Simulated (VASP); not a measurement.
# B16As15 (a cell with a defect) in VASP: further runs, part 2 of 3

VASP 6.6.1. The steps go on from the part before.

## 4. Single point, PBE

File INCAR:

```
SYSTEM = B16As15
ALGO = Normal
EDIFF = 1E-6
ENCUT = 420
GGA = PE
GGA_COMPAT = .False.
ISIF = 2
ISMEAR = -1
LASPH = .True.
LCHARG = .False.
LREAL = Auto
LWAVE = .False.
NBANDS = 82
NELECT = 124.0
NELM = 120
PREC = Accurate
SIGMA = 0.01
```

File KPOINTS:

```
Automatic mesh
0
Gamma
  1 1 1
  0.25 0.25 0.25
```

File POSCAR:

```
B16As15
1.0
   -4.8093417967      4.8093417967     -4.8093417967
    4.8093417967      4.8093417967      4.8093417967
    4.8093417967     -4.8093417967     -4.8093417967
B As
16 15
Direct
    0.0000000000      0.0000000000      0.7500000000
    0.0000000000      0.2500000000      0.5000000000
    0.0000000000      0.5000000000      0.2500000000
    0.0000000000      0.7500000000      0.0000000000
    0.2500000000      0.0000000000      0.5000000000
    0.2500000000      0.2500000000      0.2500000000
    0.2500000000      0.5000000000      0.0000000000
    0.2500000000      0.7500000000      0.7500000000
    0.5000000000      0.0000000000      0.2500000000
    0.5000000000      0.2500000000      0.0000000000
    0.5000000000      0.5000000000      0.7500000000
    0.5000000000      0.7500000000      0.5000000000
    0.7500000000      0.0000000000      0.0000000000
    0.7500000000      0.2500000000      0.7500000000
    0.7500000000      0.5000000000      0.5000000000
    0.7500000000      0.7500000000      0.2500000000
    0.0000000000      0.0000000000      0.0000000000
    0.0000000000      0.2500000000      0.7500000000
    0.0000000000      0.5000000000      0.5000000000
    0.0000000000      0.7500000000      0.2500000000
    0.2500000000      0.0000000000      0.7500000000
    0.2500000000      0.2500000000      0.5000000000
    0.2500000000      0.5000000000      0.2500000000
    0.2500000000      0.7500000000      0.0000000000
    0.5000000000      0.0000000000      0.5000000000
    0.5000000000      0.2500000000      0.2500000000
    0.5000000000      0.5000000000      0.0000000000
    0.5000000000      0.7500000000      0.7500000000
    0.7500000000      0.0000000000      0.2500000000
    0.7500000000      0.2500000000      0.0000000000
    0.7500000000      0.7500000000      0.5000000000
```

Potentials or basis: VASP PAW PBE potentials, release 64 (B, As).

On the command line:

```bash
> cat potpaw_PBE.64/B/POTCAR potpaw_PBE.64/As/POTCAR > POTCAR
> mpirun -np 1 vasp_std > vasp.out
```

OUTCAR:

```text
SYSTEM = B16As15
   EDIFF = 1E-6
   ENCUT = 420
   GGA = PE
   ISIF = 2
   ISMEAR = -1
   LASPH = .True.
   LREAL = Auto
   NELECT = 124.0
   NELM = 120
   PREC = Accurate

 ion  position               nearest neighbor table
   1  0.000  0.000  0.750-  17 2.08  18 2.08  21 2.08  31 2.08
   2  0.000  0.250  0.500-  18 2.08  19 2.08  22 2.08  29 2.08
   3  0.000  0.500  0.250-  19 2.08  20 2.08  23 2.08  30 2.08
   4  0.000  0.750  0.000-  17 2.08  20 2.08  24 2.08
   5  0.250  0.000  0.500-  20 2.08  21 2.08  22 2.08  25 2.08
   6  0.250  0.250  0.250-  17 2.08  22 2.08  23 2.08  26 2.08
   7  0.250  0.500  0.000-  18 2.08  23 2.08  24 2.08  27 2.08
   8  0.250  0.750  0.750-  19 2.08  21 2.08  24 2.08  28 2.08
   9  0.500  0.000  0.250-  24 2.08  25 2.08  26 2.08  29 2.08
  10  0.500  0.250  0.000-  21 2.08  26 2.08  27 2.08  30 2.08
  11  0.500  0.500  0.750-  22 2.08  27 2.08  28 2.08
  12  0.500  0.750  0.500-  23 2.08  25 2.08  28 2.08  31 2.08
  13  0.750  0.000  0.000-  17 2.08  28 2.08  29 2.08  30 2.08
  14  0.750  0.250  0.750-  18 2.08  25 2.08  30 2.08
  15  0.750  0.500  0.500-  19 2.08  26 2.08  31 2.08
  16  0.750  0.750  0.250-  20 2.08  27 2.08  29 2.08  31 2.08
  17  0.000  0.000  0.000-   1 2.08   4 2.08   6 2.08  13 2.08
  18  0.000  0.250  0.750-   1 2.08   2 2.08   7 2.08  14 2.08
  19  0.000  0.500  0.500-   2 2.08   3 2.08   8 2.08  15 2.08
  20  0.000  0.750  0.250-   3 2.08   4 2.08   5 2.08  16 2.08
  21  0.250  0.000  0.750-   1 2.08   5 2.08   8 2.08  10 2.08
[... 8 lines left out ...]
  30  0.750  0.250  0.000-   3 2.08  10 2.08  13 2.08  14 2.08
  31  0.750  0.750  0.500-   1 2.08  12 2.08  15 2.08  16 2.08

  LATTYP: Found a body centered cubic cell.
 ALAT       =     9.6186835934

  Lattice vectors:

 A1 = (  -4.8093417967,   4.8093417967,  -4.8093417967)
 A2 = (   4.8093417967,   4.8093417967,   4.8093417967)
 A3 = (   4.8093417967,  -4.8093417967,  -4.8093417967)

Analysis of symmetry for initial positions (statically):
=====================================================================
[... 184 lines left out ...]
   LORBIT       =      0    0 simple, 1 ext, 2 COOP (PROOUT), +10 PAW based schemes
   GGA     = PE    functional components
   LHFCALC =     F    Hartree Fock is set to
   AEXX    =    0.0000 exact exchange contribution
   IVDW    =     0    specifies the selected vdW correction
   LEPSILON=     F    determine dielectric tensor
   LRPA    =     F    only Hartree local field effects (RPA)
 non-spin polarized calculation
  energy-cutoff  :      420.00
  volume of cell :      444.96
 maximum number of plane-waves:      8676
 NGX is ok and might be reduce to    56
   NGX = 27   NGY = 27   NGZ = 27

 number of electron     123.9999996 magnetization

 Free energy of the ion-electron system (eV)
  ---------------------------------------------------
  ext. energy  EPLUGINS =         0.00000000
  ---------------------------------------------------
  free energy    TOTEN  =      -163.75548953 eV

  energy without entropy =     -163.71729868  energy(sigma->0) =     -163.73639410

 E-fermi :   6.6768     XC(G=0): -10.3306

 val. band max:        4.2842912405   @ k =   0.2500   0.2500   0.2500
 cond. band min:       6.6836989888   @ k =   0.2500   0.2500   0.2500
 fundamental gap:      2.3994077484
 Fermi energy:         6.6767675960

 k-point     1 :       0.2500    0.2500    0.2500
  band No.  band energies     occupation
      1      -8.8386      2.00000
      2      -8.8386      2.00000
      3      -8.8386      2.00000
      4      -8.3581      2.00000
      5      -6.6581      2.00000
      6      -6.6581      2.00000
[... 66 lines left out ...]
     73       8.1265      0.00000
     74       8.1450      0.00000
 [bands above 74 left out]

------------------------ aborting loop because EDIFF is reached ----------------------------------------

  FORCE on cell =-STRESS in cart. coord.  units (eV):
  Direction    XX          YY          ZZ          XY          YZ          ZX
  --------------------------------------------------------------------------------------
  -------------------------------------------------------------------------------------
  Total        7.1701287      7.1701287      7.1701287      0.0000000     -0.0000000     -0.0000000
  in kB       25.8178819     25.8178819     25.8178819      0.0000000     -0.0000000     -0.0000000
  external PRESSURE =      25.8178819 kB  Pullay stress =       0.0000000 kB

 VOLUME and BASIS-vectors are now :
 -----------------------------------------------------------------------------
  energy-cutoff  :      420.00
  volume of cell :      444.96
      direct lattice vectors                 reciprocal lattice vectors
    -4.809341797  4.809341797 -4.809341797     0.000000000  0.103964330 -0.103964330
     4.809341797  4.809341797  4.809341797     0.103964330  0.103964330  0.000000000
     4.809341797 -4.809341797 -4.809341797     0.103964330  0.000000000 -0.103964330

 POSITION                                       TOTAL-FORCE (eV/Angst)
 -----------------------------------------------------------------------------------
      3.60701     -3.60701     -3.60701        -0.016277     -0.006682     -0.016277
      3.60701     -1.20234     -1.20234         0.006682     -0.016277      0.016277
      3.60701      1.20234      1.20234        -0.016277      0.016277      0.006682
      3.60701      3.60701      3.60701         0.440168      0.440168     -0.440168
      1.20234     -1.20234     -3.60701         0.016277      0.006682     -0.016277
      1.20234      1.20234     -1.20234         0.016277      0.016277     -0.006682
[... 23 lines left out ...]
     -2.40467      4.80934     -2.40467        -0.012455      0.443888      0.443888
      2.40467      4.80934     -2.40467        -0.012455     -0.443888     -0.443888
 -----------------------------------------------------------------------------------
    total drift:                                0.000020      0.000020     -0.000020

  FREE ENERGIE OF THE ION-ELECTRON SYSTEM (eV)
  ---------------------------------------------------
  free  energy   TOTEN  =      -163.7554895263 eV

  energy  without entropy=     -163.7172986762  energy(sigma->0) =     -163.73639410
```

OSZICAR:

```text
N       E                     dE             d eps       ncg     rms          rms(c)
DAV:   1     0.405962166119E+03    0.40596E+03   -0.45945E+04   164   0.111E+03
DAV:   2    -0.133416819497E+03   -0.53938E+03   -0.51559E+03   200   0.199E+02
DAV:   3    -0.172256795028E+03   -0.38840E+02   -0.38222E+02   200   0.520E+01
DAV:   4    -0.172982228487E+03   -0.72543E+00   -0.71406E+00   200   0.731E+00
DAV:   5    -0.172998885994E+03   -0.16658E-01   -0.16646E-01   200   0.101E+00    0.186E+01
DAV:   6    -0.164676482816E+03    0.83224E+01   -0.20498E+01   192   0.101E+01    0.929E+00
DAV:   7    -0.163836983308E+03    0.83950E+00   -0.28331E+00   208   0.398E+00    0.344E+00
DAV:   8    -0.163745872181E+03    0.91111E-01   -0.27128E-01   208   0.147E+00    0.585E-01
DAV:   9    -0.163752644082E+03   -0.67719E-02   -0.17518E-02   184   0.389E-01    0.204E-01
DAV:  10    -0.163755305439E+03   -0.26614E-02   -0.52648E-03   184   0.196E-01    0.715E-02
DAV:  11    -0.163755467435E+03   -0.16200E-03   -0.61928E-04   200   0.704E-02    0.287E-02
DAV:  12    -0.163755486999E+03   -0.19564E-04   -0.43805E-05   184   0.205E-02    0.992E-03
DAV:  13    -0.163755488203E+03   -0.12046E-05   -0.74065E-06   200   0.816E-03    0.177E-03
DAV:  14    -0.163755489265E+03   -0.10612E-05   -0.22747E-07   112   0.155E-03    0.672E-04
DAV:  15    -0.163755489526E+03   -0.26176E-06   -0.76897E-08   112   0.934E-04
   1 F= -.16375549E+03 E0= -.16373639E+03  d E =-.381909E-01
```

Wall time 1.8 min (1 thread of Intel Xeon 8259CL, shared host); peak memory 0.39 GiB.

What came out:

| Property | Result |
| --- | --- |
| Free energy | -163.7555 eV |
| Largest force | 0.762 eV/Å |

Forces in eV/Å, atoms in the order of the input:
```
B   -0.016 -0.007 -0.016
B    0.007 -0.016  0.016
B   -0.016  0.016  0.007
B    0.440  0.440 -0.440
B    0.016  0.007 -0.016
B    0.016  0.016 -0.007
B    0.016 -0.016  0.007
B    0.016 -0.007  0.016
B    0.007  0.016 -0.016
B   -0.016  0.007  0.016
B    0.440 -0.440  0.440
B   -0.016 -0.016 -0.007
B   -0.007 -0.016 -0.016
B   -0.440 -0.440 -0.440
B   -0.440  0.440  0.440
B   -0.007  0.016  0.016
As  -0.444 -0.444 -0.012
As   0.444 -0.012  0.444
As   0.444 -0.444  0.012
As  -0.444  0.012  0.444
As   0.000  0.000  0.000
As   0.012  0.444 -0.444
As   0.000  0.000  0.000
As   0.012 -0.444  0.444
As   0.444  0.444 -0.012
As   0.444  0.012 -0.444
As  -0.444  0.444  0.012
As  -0.444 -0.012 -0.444
As   0.000  0.000  0.000
As  -0.012  0.444  0.444
As  -0.012 -0.444 -0.444
```

Caveat: the k points lie up to 0.92 Å⁻¹ apart; the cell carries a net charge on a neutralising background, which shifts energy and pressure; the cell is charged against a uniform background, so pressure and absolute levels hang on convention.

## 5. Single point, PBE

File INCAR:

```
SYSTEM = B16As15
ALGO = Normal ; EDIFF = 1E-6
ENCUT = 420 ; GGA = PE
GGA_COMPAT = .False. ; ISIF = 2
ISMEAR = -1 ; LASPH = .True.
LCHARG = .False. ; LREAL = Auto
LWAVE = .False. ; NBANDS = 82
NELECT = 122.0 ; NELM = 120
PREC = Accurate ; SIGMA = 0.01
```

KPOINTS is that of step 4.

POSCAR is that of step 4.

On the command line:

```bash
> cat potpaw_PBE.64/B/POTCAR potpaw_PBE.64/As/POTCAR > POTCAR
> mpirun -np 1 vasp_std > vasp.out
```

Wall time 1.8 min (1 thread of Intel Xeon 8259CL, shared host); peak memory 0.39 GiB.

Results (log left out):

| Property | Result |
| --- | --- |
| Free energy | -176.7541 eV |
| Largest force | 0.918 eV/Å |

Forces on the atoms (eV/Å):
```
B   -0.041 -0.220 -0.041
B    0.220 -0.041  0.041
B   -0.041  0.041  0.220
B    0.530  0.530 -0.530
B    0.041  0.220 -0.041
B    0.041  0.041 -0.220
B    0.041 -0.041  0.220
B    0.041 -0.220  0.041
B    0.220  0.041 -0.041
B   -0.041  0.220  0.041
B    0.530 -0.530  0.530
B   -0.041 -0.041 -0.220
B   -0.220 -0.041 -0.041
B   -0.530 -0.530 -0.530
B   -0.530  0.530  0.530
B   -0.220  0.041  0.041
As  -0.407 -0.407  0.396
As   0.407  0.396  0.407
As   0.407 -0.407 -0.396
As  -0.407 -0.396  0.407
As   0.000  0.000  0.000
As  -0.396  0.407 -0.407
As   0.000  0.000  0.000
As  -0.396 -0.407  0.407
As   0.407  0.407  0.396
As   0.407 -0.396 -0.407
As  -0.407  0.407 -0.396
As  -0.407  0.396 -0.407
As   0.000  0.000  0.000
As   0.396  0.407  0.407
As   0.396 -0.407 -0.407
```

Levels at points of the mesh, in eV from the Fermi level:
| k point | band 59 | band 60 | band 61 | band 62 | band 63 | band 64 |
| --- | --- | --- | --- | --- | --- | --- |
| (0.25, 0.25, 0.25) | -0.28 | -0.27 | -0.27 | 1.71 | 1.71 | 1.71 |

Caveat: the k points lie up to 0.92 Å⁻¹ apart; the cell carries a net charge on a neutralising background, which shifts energy and pressure; the cell is charged against a uniform background, so pressure and absolute levels hang on convention.

(Part 2 of 3 ends here.)
